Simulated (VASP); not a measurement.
# CaMg3 (I4/mmm) in VASP: single point with PBEsol

Aim: the single point of CaMg3 with PBEsol.

All numbers are computed with VASP 6.6.1; they aren't measurements. Logs are shortened: lines on timing, memory, paths and dates and some standing lists are left out, and cuts for length are marked.

## 1. The cell of the first run

The structure is tetragonal, space group I4/mmm (No. 139). Conventional cell: a = 5.270 Å, b = 5.270 Å, c = 7.425 Å, α = 90.00°, β = 90.00°, γ = 90.00°. Within 4.2 Å of Ca (site symmetry 4/mmm) lie 14 Mg at 3.22 to 3.73 Å. Within 4.2 Å of Mg (site symmetry 4/mmm) lie 8 Mg at 3.22 Å and 6 Ca at 3.71 to 3.73 Å. Within 4.2 Å of Mg (site symmetry -4m2) lie 4 Ca at 3.22 Å and 10 Mg at 3.22 to 3.73 Å.

## 2. Single point, PBEsol

INCAR

```
SYSTEM = CaMg3
ALGO = Normal
EDIFF = 1E-6
ENCUT = 520
GGA = PS
ISIF = 2
ISMEAR = -1
LASPH = .True.
LCHARG = .False.
LREAL = .False.
LWAVE = .False.
NBANDS = 16
NELM = 100
PREC = Accurate
SIGMA = 0.1
```

KPOINTS

```
k-points
0
Gamma
  6 6 6
  0 0 0
```

POSCAR

```
CaMg3
1.0
   -2.6347529500      2.6347529500      3.7126076600
    2.6347529500     -2.6347529500      3.7126076600
    2.6347529500      2.6347529500     -3.7126076600
Ca Mg
1 3
Direct
    0.0000000000      0.0000000000      0.0000000000
    0.5000000000      0.5000000000      0.0000000000
    0.2500000000      0.7500000000      0.5000000000
    0.7500000000      0.2500000000      0.5000000000
```

Potentials or basis: VASP PAW PBE potentials, release 64 (Ca_sv, Mg).

On the command line:

```console
cat potpaw_PBE.64/Ca_sv/POTCAR potpaw_PBE.64/Mg/POTCAR > POTCAR
mpirun -np 1 vasp_std > vasp.out
```

OUTCAR:

```text
SYSTEM = CaMg3
   EDIFF = 1E-6
   ENCUT = 520
   GGA = PS
   ISIF = 2
   ISMEAR = -1
   LASPH = .True.
   LREAL = .False.
   NELM = 100
   PREC = Accurate

 ion  position               nearest neighbor table
   1  0.000  0.000  0.000-   4 3.22   3 3.22   3 3.22   4 3.22   3 3.22   4 3.22   4 3.22   3 3.22

   2  0.500  0.500  0.000-   3 3.22   4 3.22   3 3.22   4 3.22   3 3.22   4 3.22   3 3.22   4 3.22

   3  0.250  0.750  0.500-   1 3.22   2 3.22   1 3.22   2 3.22   1 3.22   2 3.22   1 3.22   2 3.22

   4  0.750  0.250  0.500-   2 3.22   1 3.22   1 3.22   2 3.22   1 3.22   2 3.22   2 3.22   1 3.22

  LATTYP: Found a body centered tetragonal cell.
 ALAT       =     5.2695059000
 C/A-ratio  =     1.4090913761

  Lattice vectors:

 A1 = (  -2.6347529500,   2.6347529500,   3.7126076600)
 A2 = (   2.6347529500,  -2.6347529500,   3.7126076600)
 A3 = (   2.6347529500,   2.6347529500,  -3.7126076600)

Analysis of symmetry for initial positions (statically):
=====================================================================
 Subroutine PRICEL returns:
 Original cell was already a primitive cell.

 Routine SETGRP: Setting up the symmetry group for a
 body centered tetragonal supercell.

 Subroutine GETGRP returns: Found 16 space group operations
 (whereof 16 operations were pure point group operations)
 out of a pool of 16 trial point group operations.

The static configuration has the point symmetry D_4h.

Analysis of symmetry for dynamics (positions and initial velocities):
=====================================================================
 Subroutine PRICEL returns:
 Original cell was already a primitive cell.

 Routine SETGRP: Setting up the symmetry group for a
 body centered tetragonal supercell.

 Subroutine GETGRP returns: Found 16 space group operations
 (whereof 16 operations were pure point group operations)
 out of a pool of 16 trial point group operations.

The dynamic configuration has the point symmetry D_4h.

 Subroutine INISYM returns: Found 16 space group operations
 (whereof 16 operations are pure point group operations),
 and found     1 'primitive' translations

----------------------------------------------------------------------------------------

                                     Primitive cell

  volume of cell :     103.0905

  direct lattice vectors                    reciprocal lattice vectors
    -2.634752950  2.634752950  3.712607660     0.000000000  0.189771113  0.134676229
     2.634752950 -2.634752950  3.712607660     0.189771113  0.000000000  0.134676229
     2.634752950  2.634752950 -3.712607660     0.189771113  0.189771113  0.000000000

  length of vectors
     5.259971659  5.259971659  5.259971659     0.232703163  0.232703163  0.268376882

  position of ions in fractional coordinates (direct lattice)
     0.000000000  0.000000000  0.000000000
     0.500000000  0.500000000  0.000000000
     0.250000000  0.750000000  0.500000000
     0.750000000  0.250000000  0.500000000

  ion indices of the primitive-cell ions
   primitive index   ion index
                 1           1
                 2           2
                 3           3
                 4           4

----------------------------------------------------------------------------------------

 KPOINTS: k-points

Automatic generation of k-mesh.
 Grid dimensions read from file:
 generate k-points for:    6    6    6

 Generating k-lattice:

  Cartesian coordinates                     Fractional coordinates (reciprocal lattice)
     0.000000000  0.031628519  0.022446038     0.166666667  0.000000000  0.000000000
     0.031628519  0.000000000  0.022446038     0.000000000  0.166666667  0.000000000
     0.031628519  0.031628519  0.000000000     0.000000000  0.000000000  0.166666667

  Length of vectors
     0.038783860  0.038783860  0.044729480

  Shift w.r.t. Gamma in fractional coordinates (k-lattice)
     0.000000000  0.000000000  0.000000000

 Subroutine IBZKPT returns following result:
 ===========================================

 Found     30 irreducible k-points:

 Following reciprocal coordinates:
            Coordinates               Weight
  0.000000  0.000000  0.000000      1.000000
  0.166667 -0.000000  0.000000      8.000000
  0.333333  0.000000  0.000000      8.000000
  0.500000 -0.000000  0.000000      4.000000
  0.166667  0.166667  0.000000      8.000000
  0.333333  0.166667  0.000000     16.000000
[... 16 lines left out ...]
 -0.333333 -0.333333  0.166667      8.000000
 -0.166667 -0.333333  0.166667      8.000000
 [... further k-points ...]
   k-points           NKPTS =     30   k-points in BZ     NKDIM =     30   number of bands    NBANDS=     16
   number of dos      NEDOS =    301   number of ions     NIONS =      4
   total plane-waves  NPLWV =  64000
   dimension x,y,z NGX =    40 NGY =   40 NGZ =   40
   dimension x,y,z NGXF=    80 NGYF=   80 NGZF=   80
   ions per type =               1   3
   NGX,Y,Z   is equivalent  to a cutoff of  12.64, 12.64, 12.64 a.u.
   NGXF,Y,Z  is equivalent  to a cutoff of  25.28, 25.28, 25.28 a.u.
 SYSTEM =  CaMg3
   PREC   = accura    normal or accurate (medium, high low for compatibility)
   ISTART =      0    job   : 0-new  1-cont  2-samecut
   ICHARG =      2    charge: 1-file 2-atom 10-const
   ISPIN  =      1    spin polarized calculation?
   LNONCOLLINEAR =      F non collinear calculations
   LSORBIT =      F    spin-orbit coupling
   LASPH  =      T    aspherical Exc in radial PAW
   ENCUT  =  520.0 eV  38.22 Ry    6.18 a.u.   9.78  9.78  9.78*2*pi/ulx,y,z
   NELM   =    100;   NELMIN=  2; NELMDL= -5     # of ELM steps
   EDIFF  = 0.1E-05   stopping-criterion for ELM
   LREAL  =      F    real-space projection
   EDIFFG = 0.1E-04   stopping-criterion for IOM
   NSW    =      0    number of steps for IOM
   IBRION =     -1    ionic relax: 0-MD 1-quasi-New 2-CG
   NFREE  =      0    steps in history (QN), initial steepest desc. (CG)
   ISIF   =      2    stress and relaxation
   ISYM   =      2    0-nonsym 1-usesym 2-fastsym
   POTIM  = 0.5000    time-step for ionic-motion
   TEBEG  =    0.0;   TEEND  =   0.0 temperature during run
   PSTRESS=    0.0 pullay stress
   NELECT =      16.0000    total number of electrons
   NUPDOWN=      -1.0000    fix difference up-down
   EMIN   =  10.00;   EMAX   =-10.00  energy-range for DOS
   EFERMI =   0.00;   METHOD = LEGACY
   ISMEAR =    -1;   SIGMA  =   0.10  broadening in eV -4-tet -1-fermi 0-gaus
   EFERMI_NEDOS =   21; number of points for ismear=-14 and -15
   IALGO  =     38    algorithm
   IMIX   =      4    mixing-type and parameters
     AMIX     =   0.40;   BMIX     =  1.00
     AMIX_MAG =   1.60;   BMIX_MAG =  1.00
  volume/ion in A,a.u.               =      25.77       173.92
  Fermi-wavevector in a.u.,A,eV,Ry     =   0.879782  1.662547 10.531139  0.774017
  Thomas-Fermi vector in A             =   2.000053
   LORBIT       =      0    0 simple, 1 ext, 2 COOP (PROOUT), +10 PAW based schemes
   GGA     = PS    functional components
   LHFCALC =     F    Hartree Fock is set to
   AEXX    =    0.0000 exact exchange contribution
   IVDW    =     0    specifies the selected vdW correction
   LEPSILON=     F    determine dielectric tensor
   LRPA    =     F    only Hartree local field effects (RPA)
 non-spin polarized calculation
  energy-cutoff  :      520.00
  volume of cell :      103.09
 maximum number of plane-waves:      2794
   NGX = 19   NGY = 19   NGZ = 19

 number of electron      15.9999997 magnetization

 Free energy of the ion-electron system (eV)
  ---------------------------------------------------
  ext. energy  EPLUGINS =         0.00000000
  ---------------------------------------------------
  free energy    TOTEN  =        -7.58072372 eV

  energy without entropy =       -7.51051129  energy(sigma->0) =       -7.54561751

 E-fermi :   2.4620     XC(G=0):  -8.5289

 val. band max:        2.4318801501   @ k =   0.3333   0.0000   0.0000
 cond. band min:       2.5887121427   @ k =   0.1667  -0.0000   0.0000
 fundamental gap:      0.1568319925
 Fermi energy:         2.4619898611

 k-point     1 :       0.0000    0.0000    0.0000
  band No.  band energies     occupation
      1     -38.5900      2.00000
      2     -19.7159      2.00000
      3     -19.7159      2.00000
      4     -19.7150      2.00000
      5      -3.5508      2.00000
      6       2.6234      0.33212
[... 8 lines left out ...]
     15       6.6441      0.00000
     16       7.0571      0.00000

 k-point     2 :       0.1667   -0.0000    0.0000
  band No.  band energies     occupation
      1     -38.5900      2.00000
      2     -19.7176      2.00000
      3     -19.7162      2.00000
      4     -19.7155      2.00000
      5      -3.3127      2.00000
      6       1.5640      1.99975
[... 8 lines left out ...]
     15       6.1171      0.00000
     16       6.9085      0.00000

 k-point     3 :       0.3333    0.0000    0.0000
  band No.  band energies     occupation
      1     -38.5899      2.00000
      2     -19.7212      2.00000
      3     -19.7168      2.00000
      4     -19.7161      2.00000
      5      -2.6154      2.00000
      6      -0.0487      2.00000
[... 8 lines left out ...]
     15       7.2819      0.00000
     16       7.2991      0.00000

 k-point     4 :       0.5000   -0.0000    0.0000
  band No.  band energies     occupation
      1     -38.5898      2.00000
      2     -19.7230      2.00000
      3     -19.7170      2.00000
      4     -19.7164      2.00000
      5      -1.6060      2.00000
      6      -1.3906      2.00000
[... 8 lines left out ...]
     15       7.8117      0.00000
     16       7.8263      0.00000
[... 324 lines left out ...]
 k-point    22 :      -0.1667    0.5000    0.1667
  band No.  band energies     occupation
      1     -38.5898      2.00000
      2     -19.7222      2.00000
      3     -19.7175      2.00000
      4     -19.7174      2.00000
      5      -1.7292      2.00000
      6      -0.8516      2.00000
[... 8 lines left out ...]
     15       7.6655      0.00000
     16       7.6860      0.00000

 k-point    23 :      -0.3333   -0.3333    0.1667
  band No.  band energies     occupation
      1     -38.5898      2.00000
      2     -19.7208      2.00000
      3     -19.7190      2.00000
      4     -19.7174      2.00000
      5      -2.0135      2.00000
      6       0.2956      2.00000
[... 8 lines left out ...]
     15       6.9491      0.00000
     16       7.6629      0.00000

 k-point    24 :      -0.1667   -0.3333    0.1667
  band No.  band energies     occupation
      1     -38.5899      2.00000
      2     -19.7199      2.00000
      3     -19.7172      2.00000
      4     -19.7169      2.00000
      5      -2.6885      2.00000
      6       0.6235      2.00000
[... 8 lines left out ...]
     15       6.9230      0.00000
     16       7.0173      0.00000

 [... further k-points ...]
[... 5 lines left out ...]
  --------------------------------------------------------------------------------------
  -------------------------------------------------------------------------------------
  Total       -0.2652024     -0.2652024     -0.2367179      0.0000000      0.0000000     -0.0000000
  in kB       -4.1216310     -4.1216310     -3.6789404      0.0000000      0.0000000     -0.0000000
  external PRESSURE =      -3.9740675 kB  Pullay stress =       0.0000000 kB

 VOLUME and BASIS-vectors are now :
 -----------------------------------------------------------------------------
  energy-cutoff  :      520.00
  volume of cell :      103.09
      direct lattice vectors                 reciprocal lattice vectors
    -2.634752950  2.634752950  3.712607660     0.000000000  0.189771113  0.134676229
     2.634752950 -2.634752950  3.712607660     0.189771113  0.000000000  0.134676229
     2.634752950  2.634752950 -3.712607660     0.189771113  0.189771113  0.000000000

 POSITION                                       TOTAL-FORCE (eV/Angst)
 -----------------------------------------------------------------------------------
      0.00000      0.00000      0.00000        -0.000000      0.000000      0.000000
      0.00000      0.00000      3.71261        -0.000000      0.000000      0.000000
      2.63475      0.00000      1.85630         0.000000     -0.000000     -0.000000
      0.00000      2.63475      1.85630         0.000000      0.000000      0.000000
 -----------------------------------------------------------------------------------
    total drift:                               -0.000000     -0.000000      0.000000

  FREE ENERGIE OF THE ION-ELECTRON SYSTEM (eV)
  ---------------------------------------------------
  free  energy   TOTEN  =        -7.5807237219 eV

  energy  without entropy=       -7.5105112926  energy(sigma->0) =       -7.54561751
```

Run time: 70 s. Hardware: 1 thread of AMD EPYC 7R43 (Zen 3), shared host; peak memory 0.22 GiB.

What came out:

```
Free energy            : -7.5807 eV
Pressure               : -0.4 GPa
Band gap on the k mesh : zero (band 8 reaches 2.94 eV, above the bottom of band 9 at 1.70 eV)
```

Caveat: the PAW data sets were made with another functional, which shifts forces and pressure a little.
